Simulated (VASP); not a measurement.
BaZrO₃ (cubic perovskite): the bulk modulus from VASP (plane waves, PAW) at several levels of theory. Static lattice, third-order Birch-Murnaghan fit over five volumes. The measured value holds thermal and zero-point effects that the static calculation lacks.

| level | bulk modulus (GPa) | error against measurement |
|---|---|---|
| LDA | 174 | -7.9 % |
| PBE | 149 | -21.1 % |
| PBEsol | 162 | -14.2 % |
| SCAN | 165 | -12.9 % |
| r2SCAN | 163 | -14.0 % |

Measured: 189 GPa (as given by M. Sepliarsky et al., Physical Review B (2023), arXiv:2212.03924). Measured bulk moduli of BaZrO₃ scatter widely, by more than these levels differ, and this one is at the high end. The errors therefore don't show which level is best, nor that all of them make the crystal too soft.

The cell of the LDA run:

BaZrO₃ is modelled in the cubic space group Pm-3m (No. 221), the cubic perovskite structure, Pearson symbol cP5. Lattice parameters: a = 4.1606 Å, b = 4.1606 Å, c = 4.1606 Å, α = 90.00°, β = 90.00°, γ = 90.00°. Ba on 1a has 12 O at 2.942 Å (cuboctahedral). Zr on 1b sees 6 O at 2.080 Å (octahedral). O on 3c has 2 Zr at 2.080 Å and 4 Ba at 2.942 Å (octahedral). (Neighbours: up to the widest gap in distance over summed covalent radii, below 1.35, at either atom; cation-cation and far metal-metal contacts left out.)

Only levels that ran to the end are used. Left out are those held back, those with too coarse a band path, GW runs whose mesh misses a band edge, hybrids' fits of cells that aren't cubic and levels without matching references; a question may draw on a part of the rest.

The compound is BaZrO3 in the cubic perovskite structure.
